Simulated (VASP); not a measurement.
# LaGaO3 (Pm-3m) in VASP: further runs, part 2 of 2

VASP 6.6.1. Earlier steps stand in the parts before.

## (3) Single point, PBEsol

This run uses another cell than the first one, of 11.03 Å³/atom, 1.045 times its volume.

Input file INCAR:

```
PREC = Accurate ; ENCUT = 520
EDIFF = 1E-6 ; ISMEAR = 0
SIGMA = 0.01 ; LREAL = False
LASPH = True ; NELM = 60
ALGO = Normal ; ISIF = 2
LWAVE = False ; LCHARG = False
GGA = PS ; NBANDS = 29
```

Input file KPOINTS:

```
regular mesh
0
Gamma
  5 5 5
```

Input file POSCAR:

```
LaGaO3
1.0
    3.8061835775      0.0000000000      0.0000000000
    0.0000000000      3.8061835775      0.0000000000
    0.0000000000      0.0000000000      3.8061835775
La Ga O
1 1 3
Direct
    0.5000000000      0.5000000000      0.5000000000
    0.0000000000      0.0000000000      0.0000000000
    0.0000000000      0.5000000000      0.0000000000
    0.0000000000      0.0000000000      0.5000000000
    0.5000000000      0.0000000000      0.0000000000
```

Potentials or basis: VASP PAW PBE potentials, release 64 (La, Ga_d, O).

On the command line:

```
cat potpaw_PBE.64/La/POTCAR potpaw_PBE.64/Ga_d/POTCAR potpaw_PBE.64/O/POTCAR > POTCAR
mpirun -np 1 vasp_std > vasp.out
```

OUTCAR:

```text
PREC = Accurate
   ENCUT = 520
   EDIFF = 1E-6
   ISMEAR = 0
   LREAL = False
   LASPH = True
   NELM = 60
   ISIF = 2
   GGA = PS

 ion  position               nearest neighbor table
   1  0.500  0.500  0.500-   3 2.69   4 2.69   5 2.69   3 2.69   5 2.69   4 2.69   5 2.69   5 2.69
                             3 2.69   4 2.69   3 2.69   4 2.69   2 3.30   2 3.30   2 3.30   2 3.30
   2  0.000  0.000  0.000-   3 1.90   4 1.90   5 1.90   4 1.90   3 1.90   5 1.90   1 3.30   1 3.30
                             1 3.30   1 3.30   1 3.30   1 3.30   1 3.30   1 3.30
   3  0.000  0.500  0.000-   2 1.90   2 1.90   1 2.69   1 2.69   1 2.69   1 2.69
   4  0.000  0.000  0.500-   2 1.90   2 1.90   1 2.69   1 2.69   1 2.69   1 2.69
   5  0.500  0.000  0.000-   2 1.90   2 1.90   1 2.69   1 2.69   1 2.69   1 2.69

  LATTYP: Found a simple cubic cell.
 ALAT       =     3.8061835775

  Lattice vectors:

 A1 = (   3.8061835775,   0.0000000000,   0.0000000000)
 A2 = (   0.0000000000,   3.8061835775,   0.0000000000)
 A3 = (   0.0000000000,   0.0000000000,   3.8061835775)

Analysis of symmetry for initial positions (statically):
=====================================================================
 Subroutine PRICEL returns:
 Original cell was already a primitive cell.

 Routine SETGRP: Setting up the symmetry group for a
 simple cubic supercell.

 Subroutine GETGRP returns: Found 48 space group operations
 (whereof 48 operations were pure point group operations)
 out of a pool of 48 trial point group operations.

The static configuration has the point symmetry O_h .

Analysis of symmetry for dynamics (positions and initial velocities):
=====================================================================
 Subroutine PRICEL returns:
 Original cell was already a primitive cell.

 Routine SETGRP: Setting up the symmetry group for a
 simple cubic supercell.

 Subroutine GETGRP returns: Found 48 space group operations
 (whereof 48 operations were pure point group operations)
 out of a pool of 48 trial point group operations.

The dynamic configuration has the point symmetry O_h .

 Subroutine INISYM returns: Found 48 space group operations
 (whereof 48 operations are pure point group operations),
 and found     1 'primitive' translations

----------------------------------------------------------------------------------------

                                     Primitive cell

  volume of cell :      55.1403

  direct lattice vectors                    reciprocal lattice vectors
     3.806183578  0.000000000  0.000000000     0.262730365  0.000000000  0.000000000
     0.000000000  3.806183578  0.000000000     0.000000000  0.262730365  0.000000000
     0.000000000  0.000000000  3.806183578     0.000000000  0.000000000  0.262730365

  length of vectors
     3.806183578  3.806183578  3.806183578     0.262730365  0.262730365  0.262730365

  position of ions in fractional coordinates (direct lattice)
     0.500000000  0.500000000  0.500000000
     0.000000000  0.000000000  0.000000000
     0.000000000  0.500000000  0.000000000
     0.000000000  0.000000000  0.500000000
     0.500000000  0.000000000  0.000000000

  ion indices of the primitive-cell ions
[... 32 lines left out ...]

 Following reciprocal coordinates:
            Coordinates               Weight
  0.000000  0.000000  0.000000      1.000000
  0.200000  0.000000  0.000000      6.000000
  0.400000  0.000000  0.000000      6.000000
  0.200000  0.200000  0.000000     12.000000
  0.400000  0.200000  0.000000     24.000000
  0.400000  0.400000  0.000000     12.000000
  0.200000  0.200000  0.200000      8.000000
  0.400000  0.200000  0.200000     24.000000
  0.400000  0.400000  0.200000     24.000000
  0.400000  0.400000  0.400000      8.000000
   k-points           NKPTS =     10   k-points in BZ     NKDIM =     10   number of bands    NBANDS=     29
   number of dos      NEDOS =    301   number of ions     NIONS =      5
   total plane-waves  NPLWV =  21952
   dimension x,y,z NGX =    28 NGY =   28 NGZ =   28
   dimension x,y,z NGXF=    56 NGYF=   56 NGZF=   56
   ions per type =               1   1   3
   NGX,Y,Z   is equivalent  to a cutoff of  12.23, 12.23, 12.23 a.u.
   NGXF,Y,Z  is equivalent  to a cutoff of  24.46, 24.46, 24.46 a.u.
 SYSTEM =  unknown system
   PREC   = accura    normal or accurate (medium, high low for compatibility)
   ISTART =      0    job   : 0-new  1-cont  2-samecut
   ICHARG =      2    charge: 1-file 2-atom 10-const
   ISPIN  =      1    spin polarized calculation?
   LNONCOLLINEAR =      F non collinear calculations
   LSORBIT =      F    spin-orbit coupling
   LASPH  =      T    aspherical Exc in radial PAW
   ENCUT  =  520.0 eV  38.22 Ry    6.18 a.u.   7.08  7.08  7.08*2*pi/ulx,y,z
   NELM   =     60;   NELMIN=  2; NELMDL= -5     # of ELM steps
   EDIFF  = 0.1E-05   stopping-criterion for ELM
   LREAL  =      F    real-space projection
   EDIFFG = 0.1E-04   stopping-criterion for IOM
   NSW    =      0    number of steps for IOM
   IBRION =     -1    ionic relax: 0-MD 1-quasi-New 2-CG
   NFREE  =      0    steps in history (QN), initial steepest desc. (CG)
   ISIF   =      2    stress and relaxation
   ISYM   =      2    0-nonsym 1-usesym 2-fastsym
   POTIM  = 0.5000    time-step for ionic-motion
   TEBEG  =    0.0;   TEEND  =   0.0 temperature during run
   PSTRESS=    0.0 pullay stress
   NELECT =      42.0000    total number of electrons
   NUPDOWN=      -1.0000    fix difference up-down
   EMIN   =  10.00;   EMAX   =-10.00  energy-range for DOS
   EFERMI =   0.00;   METHOD = LEGACY
   ISMEAR =     0;   SIGMA  =   0.01  broadening in eV -4-tet -1-fermi 0-gaus
   EFERMI_NEDOS =   21; number of points for ismear=-14 and -15
   IALGO  =     38    algorithm
   IMIX   =      4    mixing-type and parameters
     AMIX     =   0.40;   BMIX     =  1.00
     AMIX_MAG =   1.60;   BMIX_MAG =  1.00
  volume/ion in A,a.u.               =      11.03        74.42
  Fermi-wavevector in a.u.,A,eV,Ry     =   1.495093  2.825316 30.413143  2.235303
  Thomas-Fermi vector in A             =   2.607282
   LORBIT       =      0    0 simple, 1 ext, 2 COOP (PROOUT), +10 PAW based schemes
   GGA     = PS    functional components
   LHFCALC =     F    Hartree Fock is set to
   AEXX    =    0.0000 exact exchange contribution
   IVDW    =     0    specifies the selected vdW correction
   LEPSILON=     F    determine dielectric tensor
   LRPA    =     F    only Hartree local field effects (RPA)
 non-spin polarized calculation
 Gauss-broadening in eV      SIGMA  =   0.01
  energy-cutoff  :      520.00
  volume of cell :       55.14
 maximum number of plane-waves:      1503
   NGX = 15   NGY = 15   NGZ = 15

 number of electron      42.0000008 magnetization

 Free energy of the ion-electron system (eV)
  ---------------------------------------------------
  ext. energy  EPLUGINS =         0.00000000
  ---------------------------------------------------
  free energy    TOTEN  =       -37.82843695 eV

  energy without entropy =      -37.82843695  energy(sigma->0) =      -37.82843695

 E-fermi :   7.6272     XC(G=0): -12.4491

 val. band max:        7.5734932646   @ k =   0.4000   0.4000   0.0000
 cond. band min:      10.9437245809   @ k =   0.0000   0.0000   0.0000
 fundamental gap:      3.3702313163
 Fermi energy:         7.6271722042

 k-point     1 :       0.0000    0.0000    0.0000
  band No.  band energies     occupation
      1     -22.8507      2.00000
      2     -10.7483      2.00000
      3      -9.1412      2.00000
      4      -9.1412      2.00000
      5      -6.4298      2.00000
      6      -6.4298      2.00000
[... 309 lines left out ...]
     28      12.6330      0.00000
     29      13.5032      0.00000

------------------------ aborting loop because EDIFF is reached ----------------------------------------

  FORCE on cell =-STRESS in cart. coord.  units (eV):
  Direction    XX          YY          ZZ          XY          YZ          ZX
  --------------------------------------------------------------------------------------
  -------------------------------------------------------------------------------------
  Total        3.4820144      3.4820144      3.4820144     -0.0000000      0.0000000     -0.0000000
  in kB      101.1747056    101.1747056    101.1747056     -0.0000000      0.0000000     -0.0000000
  external PRESSURE =     101.1747056 kB  Pullay stress =       0.0000000 kB

 VOLUME and BASIS-vectors are now :
 -----------------------------------------------------------------------------
  energy-cutoff  :      520.00
  volume of cell :       55.14
      direct lattice vectors                 reciprocal lattice vectors
     3.806183578  0.000000000  0.000000000     0.262730365  0.000000000  0.000000000
     0.000000000  3.806183578  0.000000000     0.000000000  0.262730365  0.000000000
     0.000000000  0.000000000  3.806183578     0.000000000  0.000000000  0.262730365

 POSITION                                       TOTAL-FORCE (eV/Angst)
 -----------------------------------------------------------------------------------
      1.90309      1.90309      1.90309         0.000000      0.000000      0.000000
      0.00000      0.00000      0.00000         0.000000      0.000000      0.000000
      0.00000      1.90309      0.00000         0.000000      0.000000      0.000000
      0.00000      0.00000      1.90309         0.000000      0.000000      0.000000
      1.90309      0.00000      0.00000         0.000000      0.000000      0.000000
 -----------------------------------------------------------------------------------
    total drift:                               -0.000000      0.000000     -0.000000

  FREE ENERGIE OF THE ION-ELECTRON SYSTEM (eV)
  ---------------------------------------------------
  free  energy   TOTEN  =       -37.8284369540 eV

  energy  without entropy=      -37.8284369540  energy(sigma->0) =      -37.82843695
```

OSZICAR:

```text
N       E                     dE             d eps       ncg     rms          rms(c)
DAV:   1     0.398109499457E+03    0.39811E+03   -0.19424E+04   689   0.258E+03
DAV:   2     0.435638796746E+02   -0.35455E+03   -0.31265E+03   635   0.432E+02
DAV:   3    -0.361939902524E+02   -0.79758E+02   -0.73896E+02   782   0.192E+02
DAV:   4    -0.416047546940E+02   -0.54108E+01   -0.53910E+01   987   0.518E+01
DAV:   5    -0.417810160256E+02   -0.17626E+00   -0.17607E+00   892   0.708E+00    0.117E+01
DAV:   6    -0.378799601659E+02    0.39011E+01   -0.24552E+01  1008   0.482E+01    0.439E+00
DAV:   7    -0.378755040159E+02    0.44562E-02   -0.14324E+00   913   0.914E+00    0.240E+00
DAV:   8    -0.378350392605E+02    0.40465E-01   -0.20460E-01   976   0.376E+00    0.601E-01
DAV:   9    -0.378277119288E+02    0.73273E-02   -0.57351E-02  1070   0.223E+00    0.124E-01
DAV:  10    -0.378283905184E+02   -0.67859E-03   -0.46773E-03   928   0.530E-01    0.717E-02
DAV:  11    -0.378284134740E+02   -0.22956E-04   -0.93994E-04  1075   0.303E-01    0.236E-02
DAV:  12    -0.378284401861E+02   -0.26712E-04   -0.16612E-04   992   0.135E-01    0.152E-02
DAV:  13    -0.378284377322E+02    0.24539E-05   -0.24773E-05  1099   0.334E-02    0.540E-03
DAV:  14    -0.378284369540E+02    0.77823E-06   -0.68439E-06   947   0.171E-02
   1 F= -.37828437E+02 E0= -.37828437E+02  d E =-.165887E-15
```

stdout:

```text
POSCAR found type information on POSCAR LaGaO
 POSCAR found :  3 types and       5 ions
 scaLAPACK will be used
 -----------------------------------------------------------------------------
|                                                                             |
|                                                                             |
|     You enforced a specific xc type in the INCAR file but a different       |
|     I HOPE YOU KNOW WHAT YOU ARE DOING!                                     |
|                                                                             |
 -----------------------------------------------------------------------------

 LDA part: xc-table for (Slater+PW92), standard interpolation
 POSCAR, INCAR and KPOINTS ok, starting setup
 FFT: planning ... GRIDC
 FFT: planning ... GRID_SOFT
 FFT: planning ... GRID
 WAVECAR not read
 entering main loop
```

Wall time 22 s (1 thread of Intel Xeon Platinum 8488C (Sapphire Rapids), shared host); peak memory 0.17 GiB.

What came out:

```
Free energy            : -37.8284 eV
Pressure               : 10.1 GPa
Band gap on the k mesh : 3.37 eV, indirect (least direct gap 3.61 eV)
```

Levels at points of the mesh, in eV from the valence-band top:
| k point | band 18 | band 19 | band 20 | band 21 | band 22 | band 23 | band 24 | band 25 |
| --- | --- | --- | --- | --- | --- | --- | --- | --- |
| (0.00, 0.00, 0.00) | -1.48 | -0.24 | -0.24 | -0.24 | 3.37 | 3.37 | 4.47 | 4.66 |

Caveat: the PAW data sets were made with another functional, which shifts forces and pressure a little; spin-orbit coupling is left out, which moves the levels of the heavy elements; an odd mesh through Γ misses points on the zone boundary, where band edges often lie. PBEsol gaps usually lie below the measured ones, often by a third to a half.
